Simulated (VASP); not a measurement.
# K2Pt (Immm) in VASP: a series of runs, part 3 of 3

VASP 6.6.1. The steps go on from the part before.

## (5) Single point, r2SCAN (strain +0.0050 x Voigt [0, 0, 0, 1, 0, 0])

POSCAR reads:

```
K2Pt
1.0
    0.0000000000      3.7832965376      3.7832965376
    3.7738618829      0.0094346547      3.7738618829
    3.7738618829      3.7738618829      0.0094346547
K Pt
2 1
Direct
    0.7500000000      0.7500000000      0.7500000000
    0.2500000000      0.2500000000      0.2500000000
    0.0000000000      0.0000000000      0.0000000000
```

INCAR.step1 reads:

```
PREC = Accurate
ENCUT = 520
ISMEAR = 0
SIGMA = 0.05
LREAL = F
LASPH = T
NELM = 100
NBANDS = 21
GGA = PE
ALGO = Normal
EDIFF = 1E-4
LWAVE = T
LCHARG = F
```

INCAR.step2 reads:

```
PREC = Accurate
ENCUT = 520
EDIFF = 1E-7
ISMEAR = 0
SIGMA = 0.05
LREAL = F
LASPH = T
NELM = 100
ALGO = Normal
ISIF = 2
LWAVE = F
LCHARG = F
METAGGA = R2SCAN
LMIXTAU = T
NBANDS = 21
ISTART = 1
```

KPOINTS reads:

```
Automatic mesh
0
Gamma
  6 6 6
```

Potentials or basis: VASP PAW PBE potentials, release 64 (K_sv, Pt).

On the command line:

```
$ cat potpaw_PBE.64/K_sv/POTCAR potpaw_PBE.64/Pt/POTCAR > POTCAR
$ cp INCAR.step1 INCAR
$ mpirun -np 1 vasp_std > vasp.out
$ cp INCAR.step2 INCAR
$ mpirun -np 1 vasp_std > vasp.out
```

OUTCAR:

```text
PREC = Accurate
   ENCUT = 520
   EDIFF = 1E-7
   ISMEAR = 0
   LREAL = F
   LASPH = T
   NELM = 100
   ISIF = 2
   METAGGA = R2SCAN
   ISTART = 1

 ion  position               nearest neighbor table
   1  0.750  0.750  0.750-   3 3.26   3 3.26   3 3.27   3 3.27   2 3.77   2 3.77   2 3.77   2 3.77
                             2 3.77   2 3.77
   2  0.250  0.250  0.250-   3 3.26   3 3.26   3 3.27   3 3.27   1 3.77   1 3.77   1 3.77   1 3.77
                             1 3.77   1 3.77
   3  0.000  0.000  0.000-   1 3.26   1 3.26   2 3.26   2 3.26   2 3.27   1 3.27   1 3.27   2 3.27

  LATTYP: Found a body centered orthorhombic cell.
 ALAT       =     5.3237040407
 B/A-ratio  =     1.0050125313
 C/A-ratio  =     1.4177579573

  Lattice vectors:

 A1 = (  -3.7738618829,   3.7738618829,   0.0094346547)
 A2 = (  -3.7738618829,  -3.7738618829,  -0.0094346547)
 A3 = (   3.7738618829,   0.0094346547,   3.7738618829)

Analysis of symmetry for initial positions (statically):
=====================================================================
 Subroutine PRICEL returns:
 Original cell was already a primitive cell.

[... 169 lines left out ...]
  energy without entropy =      -63.61577458  energy(sigma->0) =      -63.61577458

 E-fermi :   0.5916     XC(G=0):  -8.0222

 val. band max:        0.2649098967   @ k =   0.0000   0.5000   0.5000
 cond. band min:       1.8042755127   @ k =   0.5000   0.0000   0.0000
 fundamental gap:      1.5393656160
 Fermi energy:         0.5916143307

 k-point     1 :       0.0000    0.0000    0.0000
  band No.  band energies     occupation
      1     -30.8929      2.00000
      2     -30.8283      2.00000
      3     -13.7249      2.00000
      4     -13.7239      2.00000
      5     -13.7229      2.00000
      6     -13.5082      2.00000
[... 565 lines left out ...]
     20       7.5874      0.00000
     21       7.6539      0.00000

 [... further k-points ...]

------------------------ aborting loop because EDIFF is reached ----------------------------------------

  FORCE on cell =-STRESS in cart. coord.  units (eV):
  Direction    XX          YY          ZZ          XY          YZ          ZX
  --------------------------------------------------------------------------------------
  -------------------------------------------------------------------------------------
  Total        0.0330000      0.0330383      0.0330383      0.0000000     -0.0322544      0.0000000
  in kB        0.4918567      0.4924282      0.4924282      0.0000000     -0.4807446      0.0000000
  external PRESSURE =       0.4922377 kB  Pullay stress =       0.0000000 kB

 VOLUME and BASIS-vectors are now :
 -----------------------------------------------------------------------------
  energy-cutoff  :      520.00
  volume of cell :      107.49
      direct lattice vectors                 reciprocal lattice vectors
     0.000000000  3.783296538  3.783296538    -0.132490275  0.132159876  0.132159876
     3.773861883  0.009434655  3.773861883     0.132490275 -0.132822331  0.132822331
     3.773861883  3.773861883  0.009434655     0.132490275  0.132822331 -0.132822331

 POSITION                                       TOTAL-FORCE (eV/Angst)
 -----------------------------------------------------------------------------------
      5.66079      5.67494      5.67494         0.007002      0.000000      0.000000
      1.88693      1.89165      1.89165        -0.007002     -0.000000     -0.000000
      0.00000      0.00000      0.00000         0.000000     -0.000000     -0.000000
 -----------------------------------------------------------------------------------
    total drift:                               -0.000000     -0.000000      0.000000

  FREE ENERGIE OF THE ION-ELECTRON SYSTEM (eV)
  ---------------------------------------------------
  free  energy   TOTEN  =       -63.6157745806 eV

  energy  without entropy=      -63.6157745806  energy(sigma->0) =      -63.61577458
```

OSZICAR.step1:

```text
N       E                     dE             d eps       ncg     rms          rms(c)
DAV:   1     0.190102252893E+03    0.19010E+03   -0.12835E+04  1940   0.117E+03
DAV:   2     0.399291793920E+01   -0.18611E+03   -0.17663E+03  2264   0.320E+02
DAV:   3    -0.813050018258E+01   -0.12123E+02   -0.12044E+02  3217   0.653E+01
DAV:   4    -0.876374466636E+01   -0.63324E+00   -0.63251E+00  2853   0.115E+01
DAV:   5    -0.878255440367E+01   -0.18810E-01   -0.18809E-01  2852   0.144E+00    0.550E+00
DAV:   6    -0.821645603311E+01    0.56610E+00   -0.23774E+00  2175   0.592E+00    0.536E+00
DAV:   7    -0.816422002002E+01    0.52236E-01   -0.22982E-01  3328   0.229E+00    0.304E+00
DAV:   8    -0.814251329668E+01    0.21707E-01   -0.85305E-02  2223   0.170E+00    0.403E-01
DAV:   9    -0.814649679992E+01   -0.39835E-02   -0.73336E-03  2631   0.368E-01    0.196E-01
DAV:  10    -0.814837395141E+01   -0.18772E-02   -0.15938E-03  2022   0.184E-01    0.688E-02
DAV:  11    -0.814908233128E+01   -0.70838E-03   -0.12837E-03  1744   0.140E-01    0.280E-02
DAV:  12    -0.814912395918E+01   -0.41628E-04   -0.17896E-04  1933   0.561E-02
   1 F= -.81491240E+01 E0= -.81491240E+01  d E =-.286724E-11
```

Run time: 10 min. Hardware: 1 thread of Intel Xeon 8259CL, shared host; peak memory 0.32 GiB.

What came out:

- Free energy: -63.6158 eV
- Pressure: 0.0 GPa
- Largest force: 0.007 eV/Å
- Band gap on the k mesh: 1.54 eV (least direct gap 1.60 eV)

Forces on the atoms (eV/Å):
```
K    0.007  0.000  0.000
K   -0.007  0.000  0.000
Pt   0.000  0.000  0.000
```

Levels at points of the mesh, in eV from the valence-band top:
```
           k point  band 11  band 12  band 13  band 14  band 15  band 16  band 17  band 18
(0.00, 0.00, 0.00)    -0.20    -0.05    -0.05    -0.05     3.74     3.76     3.77     5.74
(0.50, 0.00, 0.00)    -0.15    -0.13    -0.06    -0.06     1.54     4.45     4.47     6.50
(0.00, 0.50, 0.00)    -0.15    -0.13    -0.06    -0.06     1.55     4.44     4.46     6.50
(0.50, 0.50, 0.00)    -0.31    -0.05    -0.05     0.00     1.89     3.96     4.44     4.44
(0.00, 0.50, 0.50)    -0.31    -0.05    -0.05     0.00     1.89     3.96     4.41     4.46
```

Caveat: the cell differs from its parent crystal (strain +0.0050 x Voigt [0, 0, 0, 1, 0, 0]); the PAW data sets were made with another functional, which shifts forces and pressure a little; spin-orbit coupling is left out, which moves the levels of the heavy elements. A k mesh can miss the band edges.

## (6) Single point, r2SCAN (strain +0.0175 x Voigt [0, 0, 0, 1, 0, 0])

POSCAR reads:

```
K2Pt
1.0
    0.0000000000      3.8068831744      3.8068831744
    3.7738618829      0.0330212915      3.7738618829
    3.7738618829      3.7738618829      0.0330212915
K Pt
2 1
Direct
    0.7500000000      0.7500000000      0.7500000000
    0.2500000000      0.2500000000      0.2500000000
    0.0000000000      0.0000000000      0.0000000000
```

INCAR.step1 reads:

```
SYSTEM = K2Pt
ALGO = Normal
EDIFF = 1E-4
ENCUT = 520
GGA = PE
ISMEAR = 0
LASPH = .True.
LCHARG = .False.
LREAL = .False.
LWAVE = .True.
NBANDS = 21
NELM = 100
PREC = Accurate
SIGMA = 0.05
```

INCAR.step2 reads:

```
SYSTEM = K2Pt
ALGO = Normal
EDIFF = 1E-7
ENCUT = 520
ISIF = 2
ISMEAR = 0
ISTART = 1
LASPH = .True.
LCHARG = .False.
LMIXTAU = .True.
LREAL = .False.
LWAVE = .False.
METAGGA = R2SCAN
NBANDS = 21
NELM = 100
PREC = Accurate
SIGMA = 0.05
```

KPOINTS reads:

```
k-points
0
Gamma
  6 6 6
  0 0 0
```

Potentials or basis: VASP PAW PBE potentials, release 64 (K_sv, Pt).

On the command line:

```
$ cat potpaw_PBE.64/K_sv/POTCAR potpaw_PBE.64/Pt/POTCAR > POTCAR
$ cp INCAR.step1 INCAR
$ mpirun -np 1 vasp_std > vasp.out
$ cp INCAR.step2 INCAR
$ mpirun -np 1 vasp_std > vasp.out
```

Run time: 12 min. Hardware: 1 thread of Intel Xeon 8259CL, shared host; peak memory 0.32 GiB.

The run converged. Its results:

```
Free energy            : -63.6149 eV
Pressure               : 0.1 GPa
Largest force          : 0.025 eV/Å
Band gap on the k mesh : 1.52 eV (least direct gap 1.58 eV)
```

Forces on the atoms (eV/Å):
```
K    0.025  0.000  0.000
K   -0.025  0.000  0.000
Pt   0.000  0.000  0.000
```

Stress tensor (GPa, compression positive):
```
 0.06  0.00  0.00
 0.00  0.05 -0.17
 0.00 -0.17  0.05
```

Levels at points of the mesh, in eV from the valence-band top:
```tsv
k point	band 12	band 13	band 14	band 15	band 16	band 17
(0.00, 0.00, 0.00)	-0.06	-0.05	-0.05	3.70	3.76	3.81
(0.50, 0.00, 0.00)	-0.13	-0.06	-0.06	1.52	4.44	4.51
(0.00, 0.50, 0.00)	-0.13	-0.06	-0.06	1.57	4.40	4.47
(0.50, 0.50, 0.00)	-0.05	-0.05	0.00	1.89	3.96	4.44
(0.00, 0.50, 0.50)	-0.05	-0.05	0.00	1.89	3.96	4.35
```

Caveat: the cell differs from its parent crystal (strain +0.0175 x Voigt [0, 0, 0, 1, 0, 0]); the PAW data sets were made with another functional, which shifts forces and pressure a little; spin-orbit coupling is left out, which moves the levels of the heavy elements. A k mesh can miss the band edges.

## (7) Summary

| cell | gap on the mesh (eV) | pressure (GPa) | largest force (eV/Å) |
| --- | --- | --- | --- |
| a = 5.284, b = 5.337, c = 5.337 Å, angles 60.7, 60.3, 60.3°, 3 atoms | 1.52 | 0.1 | 0.03 |
| a = 5.377, b = 5.337, c = 5.337 Å, angles 59.5, 59.8, 59.8°, 3 atoms | 1.53 | 0.1 | 0.02 |
| a = 5.310, b = 5.337, c = 5.337 Å, angles 60.3, 60.2, 60.2°, 3 atoms | 1.53 | 0.1 | 0.01 |
| a = 5.350, b = 5.337, c = 5.337 Å, angles 59.8, 59.9, 59.9°, 3 atoms | 1.54 | 0.0 | 0.01 |
| a = 5.384, b = 5.337, c = 5.337 Å, angles 59.4, 59.7, 59.7°, 3 atoms | 1.52 | 0.1 | 0.02 |

Alike in all rows: task single point; level r2SCAN; potentials or basis VASP PAW PBE potentials, release 64 (K_sv, Pt); no spin polarisation; k mesh 6 × 6 × 6; cutoff (eV) 520; smearing gaussian 0.05 eV.

Caveats: the PAW data sets were made with another functional, which shifts forces and pressure a little; spin-orbit coupling is left out, which moves the levels of the heavy elements.

Total energies depend on the potentials used, so only differences within one code and one set of settings carry meaning.
